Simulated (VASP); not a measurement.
# Sn12Bi4O (a cell with a defect) in VASP: single point with PBEsol

Aim: the single point of Sn12Bi4O (a cell with a defect) with PBEsol.

All numbers are computed with VASP 6.6.1; they aren't measurements. Logs are shortened: lines on timing, memory, paths and dates and some standing lists are left out, and cuts for length are marked.

## Step 1: The cell of the first run

The cell holds a defect, 17 atoms: a = 10.887 Å, b = 10.887 Å, c = 5.443 Å, α = 60.00°, β = 60.00°, γ = 60.00°.

## Step 2: Single point, PBEsol

INCAR

```
PREC = Accurate ; ENCUT = 520
EDIFF = 1E-6 ; ISMEAR = -1
SIGMA = 0.1 ; LREAL = F
LASPH = T ; NELM = 120
ALGO = Normal ; ISIF = 2
LWAVE = F ; LCHARG = F
GGA = PS ; NBANDS = 131
GGA_COMPAT = F
```

KPOINTS

```
Automatic mesh
0
Gamma
  3 3 3
```

POSCAR

```
Sn12Bi4O
1.0
    0.0000000000      7.6980340000      7.6980340000
    7.6980340000      0.0000000000      7.6980340000
    3.8490170000      3.8490170000      0.0000000000
Sn Bi O
12 4 1
Direct
    0.0000000000      0.0000000000      0.0000000000
    0.1250000000      0.1250000000      0.2500000000
    0.3750000000      0.3750000000      0.7500000000
    0.0000000000      0.5000000000      0.0000000000
    0.1250000000      0.6250000000      0.2500000000
    0.3750000000      0.8750000000      0.7500000000
    0.5000000000      0.0000000000      0.0000000000
    0.6250000000      0.1250000000      0.2500000000
    0.8750000000      0.3750000000      0.7500000000
    0.5000000000      0.5000000000      0.0000000000
    0.6250000000      0.6250000000      0.2500000000
    0.8750000000      0.8750000000      0.7500000000
    0.2500000000      0.2500000000      0.5000000000
    0.2500000000      0.7500000000      0.5000000000
    0.7500000000      0.2500000000      0.5000000000
    0.7500000000      0.7500000000      0.5000000000
    0.0625000000      0.1875000000      0.6250000000
```

Potentials or basis: VASP PAW PBE potentials, release 64 (Sn_d, Bi_d, O).

Command:

```
$ cat potpaw_PBE.64/Sn_d/POTCAR potpaw_PBE.64/Bi_d/POTCAR potpaw_PBE.64/O/POTCAR > POTCAR
$ mpirun -np 1 vasp_std > vasp.out
```

OUTCAR:

```text
PREC = Accurate
   ENCUT = 520
   EDIFF = 1E-6
   ISMEAR = -1
   LREAL = F
   LASPH = T
   NELM = 120
   ISIF = 2
   GGA = PS

 ion  position               nearest neighbor table
   1  0.000  0.000  0.000-  17 2.15   2 3.33   5 3.33   6 3.33   8 3.33   9 3.33  12 3.33  12 3.33
                             2 3.33
   2  0.125  0.125  0.250-  17 2.15   1 3.33   4 3.33   7 3.33  13 3.33  14 3.33  15 3.33   1 3.33
                            13 3.33
   3  0.375  0.375  0.750-  13 3.33   4 3.33   7 3.33  10 3.33  13 3.33  14 3.33  15 3.33  10 3.33

   4  0.000  0.500  0.000-   9 3.33   2 3.33   3 3.33   5 3.33   9 3.33  11 3.33  12 3.33   5 3.33

   5  0.125  0.625  0.250-   4 3.33   1 3.33   4 3.33  10 3.33  13 3.33  14 3.33  16 3.33  14 3.33

   6  0.375  0.875  0.750-  14 3.33   1 3.33   7 3.33  10 3.33  13 3.33  14 3.33  16 3.33   7 3.33

   7  0.500  0.000  0.000-   6 3.33   2 3.33   3 3.33   6 3.33   8 3.33  11 3.33  12 3.33   8 3.33

   8  0.625  0.125  0.250-   7 3.33   1 3.33   7 3.33  10 3.33  13 3.33  15 3.33  16 3.33  15 3.33

   9  0.875  0.375  0.750-  17 2.15   1 3.33   4 3.33  10 3.33  13 3.33  15 3.33  16 3.33  15 3.33
                             4 3.33
  10  0.500  0.500  0.000-   3 3.33   3 3.33   5 3.33   6 3.33   8 3.33   9 3.33  11 3.33  11 3.33

  11  0.625  0.625  0.250-  10 3.33   4 3.33   7 3.33  10 3.33  14 3.33  15 3.33  16 3.33  16 3.33

  12  0.875  0.875  0.750-  16 3.33   1 3.33   4 3.33   7 3.33  14 3.33  15 3.33  16 3.33   1 3.33

  13  0.250  0.250  0.500-  17 2.15   2 3.33   3 3.33   5 3.33   6 3.33   8 3.33   9 3.33   2 3.33
                             3 3.33
  14  0.250  0.750  0.500-   5 3.33   2 3.33   3 3.33   5 3.33   6 3.33  11 3.33  12 3.33   6 3.33

  15  0.750  0.250  0.500-   8 3.33   2 3.33   3 3.33   8 3.33   9 3.33  11 3.33  12 3.33   9 3.33

  16  0.750  0.750  0.500-  11 3.33   5 3.33   6 3.33   8 3.33   9 3.33  11 3.33  12 3.33  12 3.33

  17  0.062  0.188  0.625-   1 2.15   2 2.15   9 2.15  13 2.15

  LATTYP: Found a base centered orthorhombic cell.
 ALAT       =    10.8866640864
 B/A-ratio  =     1.4142135624
 C/A-ratio  =     0.5000000000

  Lattice vectors:

 A1 = (  -3.8490170000,   3.8490170000,  -7.6980340000)
 A2 = (  -3.8490170000,   3.8490170000,   7.6980340000)
 A3 = (   3.8490170000,   3.8490170000,   0.0000000000)

Analysis of symmetry for initial positions (statically):
=====================================================================
 Subroutine PRICEL returns:
 Original cell was already a primitive cell.

 Routine SETGRP: Setting up the symmetry group for a
 base centered orthorhombic supercell.

 Subroutine GETGRP returns: Found  1 space group operations
 (whereof  1 operations were pure point group operations)
 out of a pool of  8 trial point group operations.

The static configuration has the point symmetry C_1 .

Analysis of symmetry for dynamics (positions and initial velocities):
=====================================================================
 Subroutine PRICEL returns:
 Original cell was already a primitive cell.

 Routine SETGRP: Setting up the symmetry group for a
 base centered orthorhombic supercell.

 Subroutine GETGRP returns: Found  1 space group operations
 (whereof  1 operations were pure point group operations)
 out of a pool of  8 trial point group operations.

The dynamic configuration has the point symmetry C_1 .

 Subroutine INISYM returns: Found  1 space group operations
 (whereof  1 operations are pure point group operations),
 and found     1 'primitive' translations

----------------------------------------------------------------------------------------

                                     Primitive cell

  volume of cell :     456.1834

  direct lattice vectors                    reciprocal lattice vectors
     0.000000000  7.698034000  7.698034000    -0.064951649  0.064951649  0.064951649
     7.698034000  0.000000000  7.698034000     0.064951649 -0.064951649  0.064951649
     3.849017000  3.849017000  0.000000000     0.129903297  0.129903297 -0.129903297

  length of vectors
    10.886664086 10.886664086  5.443332043     0.112499556  0.112499556  0.224999111

  position of ions in fractional coordinates (direct lattice)
     0.000000000  0.000000000  0.000000000
     0.125000000  0.125000000  0.250000000
     0.375000000  0.375000000  0.750000000
     0.000000000  0.500000000  0.000000000
     0.125000000  0.625000000  0.250000000
     0.375000000  0.875000000  0.750000000
[... 9 lines left out ...]
     0.750000000  0.750000000  0.500000000
     0.062500000  0.187500000  0.625000000

  ion indices of the primitive-cell ions
   primitive index   ion index
                 1           1
                 2           2
                 3           3
                 4           4
                 5           5
                 6           6
[... 9 lines left out ...]
                16          16
                17          17

----------------------------------------------------------------------------------------

 KPOINTS: Automatic mesh

Automatic generation of k-mesh.
 Grid dimensions read from file:
 generate k-points for:    3    3    3

 Generating k-lattice:

  Cartesian coordinates                     Fractional coordinates (reciprocal lattice)
    -0.021650550  0.021650550  0.021650550     0.333333333  0.000000000  0.000000000
     0.021650550 -0.021650550  0.021650550     0.000000000  0.333333333  0.000000000
     0.043301099  0.043301099 -0.043301099     0.000000000  0.000000000  0.333333333

  Length of vectors
     0.037499852  0.037499852  0.074999704

  Shift w.r.t. Gamma in fractional coordinates (k-lattice)
     0.000000000  0.000000000  0.000000000

 Subroutine IBZKPT returns following result:
 ===========================================

 Found     14 irreducible k-points:

 Following reciprocal coordinates:
            Coordinates               Weight
  0.000000  0.000000  0.000000      1.000000
  0.333333  0.000000  0.000000      2.000000
  0.000000 -0.333333  0.000000      2.000000
  0.333333  0.333333  0.000000      2.000000
 -0.333333  0.333333  0.000000      2.000000
  0.000000  0.000000  0.333333      2.000000
 -0.333333 -0.333333  0.333333      2.000000
  0.333333  0.000000  0.333333      2.000000
  0.333333 -0.333333  0.333333      2.000000
  0.000000 -0.333333 -0.333333      2.000000
  0.333333 -0.333333 -0.333333      2.000000
 -0.333333  0.000000  0.333333      2.000000
  0.000000 -0.333333  0.333333      2.000000
  0.333333  0.333333  0.333333      2.000000
   k-points           NKPTS =     14   k-points in BZ     NKDIM =     14   number of bands    NBANDS=    131
   number of dos      NEDOS =    301   number of ions     NIONS =     17
   total plane-waves  NPLWV = 282240
   dimension x,y,z NGX =    84 NGY =   84 NGZ =   40
   dimension x,y,z NGXF=   168 NGYF=  168 NGZF=   80
   ions per type =              12   4   1
   NGX,Y,Z   is equivalent  to a cutoff of  12.83, 12.83, 12.22 a.u.
   NGXF,Y,Z  is equivalent  to a cutoff of  25.65, 25.65, 24.43 a.u.
 SYSTEM =  unknown system
   PREC   = accura    normal or accurate (medium, high low for compatibility)
   ISTART =      0    job   : 0-new  1-cont  2-samecut
   ICHARG =      2    charge: 1-file 2-atom 10-const
   ISPIN  =      1    spin polarized calculation?
   LNONCOLLINEAR =      F non collinear calculations
   LSORBIT =      F    spin-orbit coupling
   LASPH  =      T    aspherical Exc in radial PAW
   ENCUT  =  520.0 eV  38.22 Ry    6.18 a.u.  20.24 20.24 10.12*2*pi/ulx,y,z
   NELM   =    120;   NELMIN=  2; NELMDL= -5     # of ELM steps
   EDIFF  = 0.1E-05   stopping-criterion for ELM
   LREAL  =      F    real-space projection
   EDIFFG = 0.1E-04   stopping-criterion for IOM
   NSW    =      0    number of steps for IOM
   IBRION =     -1    ionic relax: 0-MD 1-quasi-New 2-CG
   NFREE  =      0    steps in history (QN), initial steepest desc. (CG)
   ISIF   =      2    stress and relaxation
   ISYM   =      2    0-nonsym 1-usesym 2-fastsym
   POTIM  = 0.5000    time-step for ionic-motion
   TEBEG  =    0.0;   TEEND  =   0.0 temperature during run
   PSTRESS=    0.0 pullay stress
   NELECT =     234.0000    total number of electrons
   NUPDOWN=      -1.0000    fix difference up-down
   EMIN   =  10.00;   EMAX   =-10.00  energy-range for DOS
   EFERMI =   0.00;   METHOD = LEGACY
   ISMEAR =    -1;   SIGMA  =   0.10  broadening in eV -4-tet -1-fermi 0-gaus
   EFERMI_NEDOS =   21; number of points for ismear=-14 and -15
   IALGO  =     38    algorithm
   IMIX   =      4    mixing-type and parameters
     AMIX     =   0.40;   BMIX     =  1.00
     AMIX_MAG =   1.60;   BMIX_MAG =  1.00
  volume/ion in A,a.u.               =      26.83       181.09
  Fermi-wavevector in a.u.,A,eV,Ry     =   1.310490  2.476467 23.366419  1.717383
  Thomas-Fermi vector in A             =   2.441016
   LORBIT       =      0    0 simple, 1 ext, 2 COOP (PROOUT), +10 PAW based schemes
   GGA     = PS    functional components
   LHFCALC =     F    Hartree Fock is set to
   AEXX    =    0.0000 exact exchange contribution
   IVDW    =     0    specifies the selected vdW correction
   LEPSILON=     F    determine dielectric tensor
   LRPA    =     F    only Hartree local field effects (RPA)
 non-spin polarized calculation
  energy-cutoff  :      520.00
  volume of cell :      456.18
 maximum number of plane-waves:     12345
 NGX is ok and might be reduce to    84
   NGX = 41   NGY = 41   NGZ = 21

 number of electron     234.0000000 magnetization

 Free energy of the ion-electron system (eV)
  ---------------------------------------------------
  ext. energy  EPLUGINS =         0.00000000
  ---------------------------------------------------
  free energy    TOTEN  =       -74.23344001 eV

  energy without entropy =      -74.04206718  energy(sigma->0) =      -74.13775359

 E-fermi :   7.9543     XC(G=0): -10.5159

 val. band max:        7.9491300421   @ k =  -0.3333   0.3333   0.0000
 cond. band min:       8.0053727003   @ k =   0.3333   0.3333   0.3333
 fundamental gap:      0.0562426582
 Fermi energy:         7.9543459962

 k-point     1 :       0.0000    0.0000    0.0000
  band No.  band energies     occupation
      1     -15.4758      2.00000
      2     -15.1856      2.00000
      3     -15.1636      2.00000
      4     -15.1032      2.00000
      5     -15.0922      2.00000
      6     -14.9645      2.00000
[... 121 lines left out ...]
    128      10.2221      0.00000
    129      10.3915      0.00000

 k-point     2 :       0.3333    0.0000    0.0000
  band No.  band energies     occupation
      1     -15.4758      2.00000
      2     -15.1856      2.00000
      3     -15.1636      2.00000
      4     -15.1032      2.00000
      5     -15.0922      2.00000
      6     -14.9645      2.00000
[... 1705 lines left out ...]
    128      10.1422      0.00000
    129      10.2856      0.00000
 [bands above 129 left out]

------------------------ aborting loop because EDIFF is reached ----------------------------------------

  FORCE on cell =-STRESS in cart. coord.  units (eV):
  Direction    XX          YY          ZZ          XY          YZ          ZX
  --------------------------------------------------------------------------------------
  -------------------------------------------------------------------------------------
  Total       -0.9556342     -0.2719615      1.3073755     -0.8234393      0.8278422      0.0380670
  in kB       -3.3563156     -0.9551653      4.5916781     -2.8920295      2.9074928      0.1336965
  external PRESSURE =       0.0933991 kB  Pullay stress =       0.0000000 kB

 VOLUME and BASIS-vectors are now :
 -----------------------------------------------------------------------------
  energy-cutoff  :      520.00
  volume of cell :      456.18
      direct lattice vectors                 reciprocal lattice vectors
     0.000000000  7.698034000  7.698034000    -0.064951649  0.064951649  0.064951649
     7.698034000  0.000000000  7.698034000     0.064951649 -0.064951649  0.064951649
     3.849017000  3.849017000  0.000000000     0.129903297  0.129903297 -0.129903297

 POSITION                                       TOTAL-FORCE (eV/Angst)
 -----------------------------------------------------------------------------------
      0.00000      0.00000      0.00000        -0.058974      0.615141     -1.182544
      1.92451      1.92451      1.92451        -1.016052     -0.647423      0.009332
      5.77353      5.77353      5.77353         0.085306      0.192898      0.112069
      3.84902      0.00000      3.84902        -0.015985     -0.174919      0.120038
      5.77353      1.92451      5.77353        -0.046722      0.093445     -0.137132
      9.62254      5.77353      9.62254        -0.109197      0.180948      0.006293
[... 9 lines left out ...]
      7.69803      7.69803     11.54705         0.099791     -0.237821      0.099599
      3.84902      2.88676      1.92451        -0.021609     -0.363272     -0.957140
 -----------------------------------------------------------------------------------
    total drift:                               -0.000161      0.000083     -0.000092

  FREE ENERGIE OF THE ION-ELECTRON SYSTEM (eV)
  ---------------------------------------------------
  free  energy   TOTEN  =       -74.2334400105 eV

  energy  without entropy=      -74.0420671753  energy(sigma->0) =      -74.13775359
```

It took 31 min on 1 thread of AMD EPYC 7R43 (Zen 3), shared host; peak memory 0.96 GiB.

Results:

| Item | Value |
| --- | --- |
| Free energy | -74.2334 eV |
| Pressure | 0.0 GPa |
| Largest force | 2.361 eV/Å |
| Band gap on the k mesh | zero (bands 117 and 118 overlap by 1.06 eV) |

Forces on the atoms (eV/Å):
```
Sn  -0.059  0.615 -1.183
Sn  -1.016 -0.647  0.009
Sn   0.085  0.193  0.112
Sn  -0.016 -0.175  0.120
Sn  -0.047  0.093 -0.137
Sn  -0.109  0.181  0.006
Sn   0.015  0.065  0.060
Sn  -0.090  0.089  0.088
Sn   1.061 -0.773  0.026
Sn   0.047 -0.181 -0.075
Sn   0.069 -0.018  0.041
Sn   0.068  0.184 -0.075
Bi  -0.118  1.029  2.122
Bi   0.022  0.105 -0.111
Bi   0.008 -0.158 -0.146
Bi   0.100 -0.238  0.100
O   -0.022 -0.363 -0.957
```

Stress tensor (GPa, compression positive):
```
-0.34 -0.29  0.01
-0.29 -0.10  0.29
 0.01  0.29  0.46
```

Levels at points of the mesh, in eV from the Fermi level:
```
           k point  band 113  band 114  band 115  band 116  band 117  band 118  band 119  band 120
(0.00, 0.00, 0.00)     -1.53     -1.30     -1.15     -0.87     -0.52     -0.37     -0.22      0.09
```

Caveat: the k points lie up to 0.38 Å⁻¹ apart, too coarse for converged energies and pressures of a metal; the PAW data sets were made with another functional, which shifts forces and pressure a little; spin-orbit coupling is left out, which moves the levels of the heavy elements.

The gap in the log of VASP goes by the Fermi energy; the results here count the filled bands.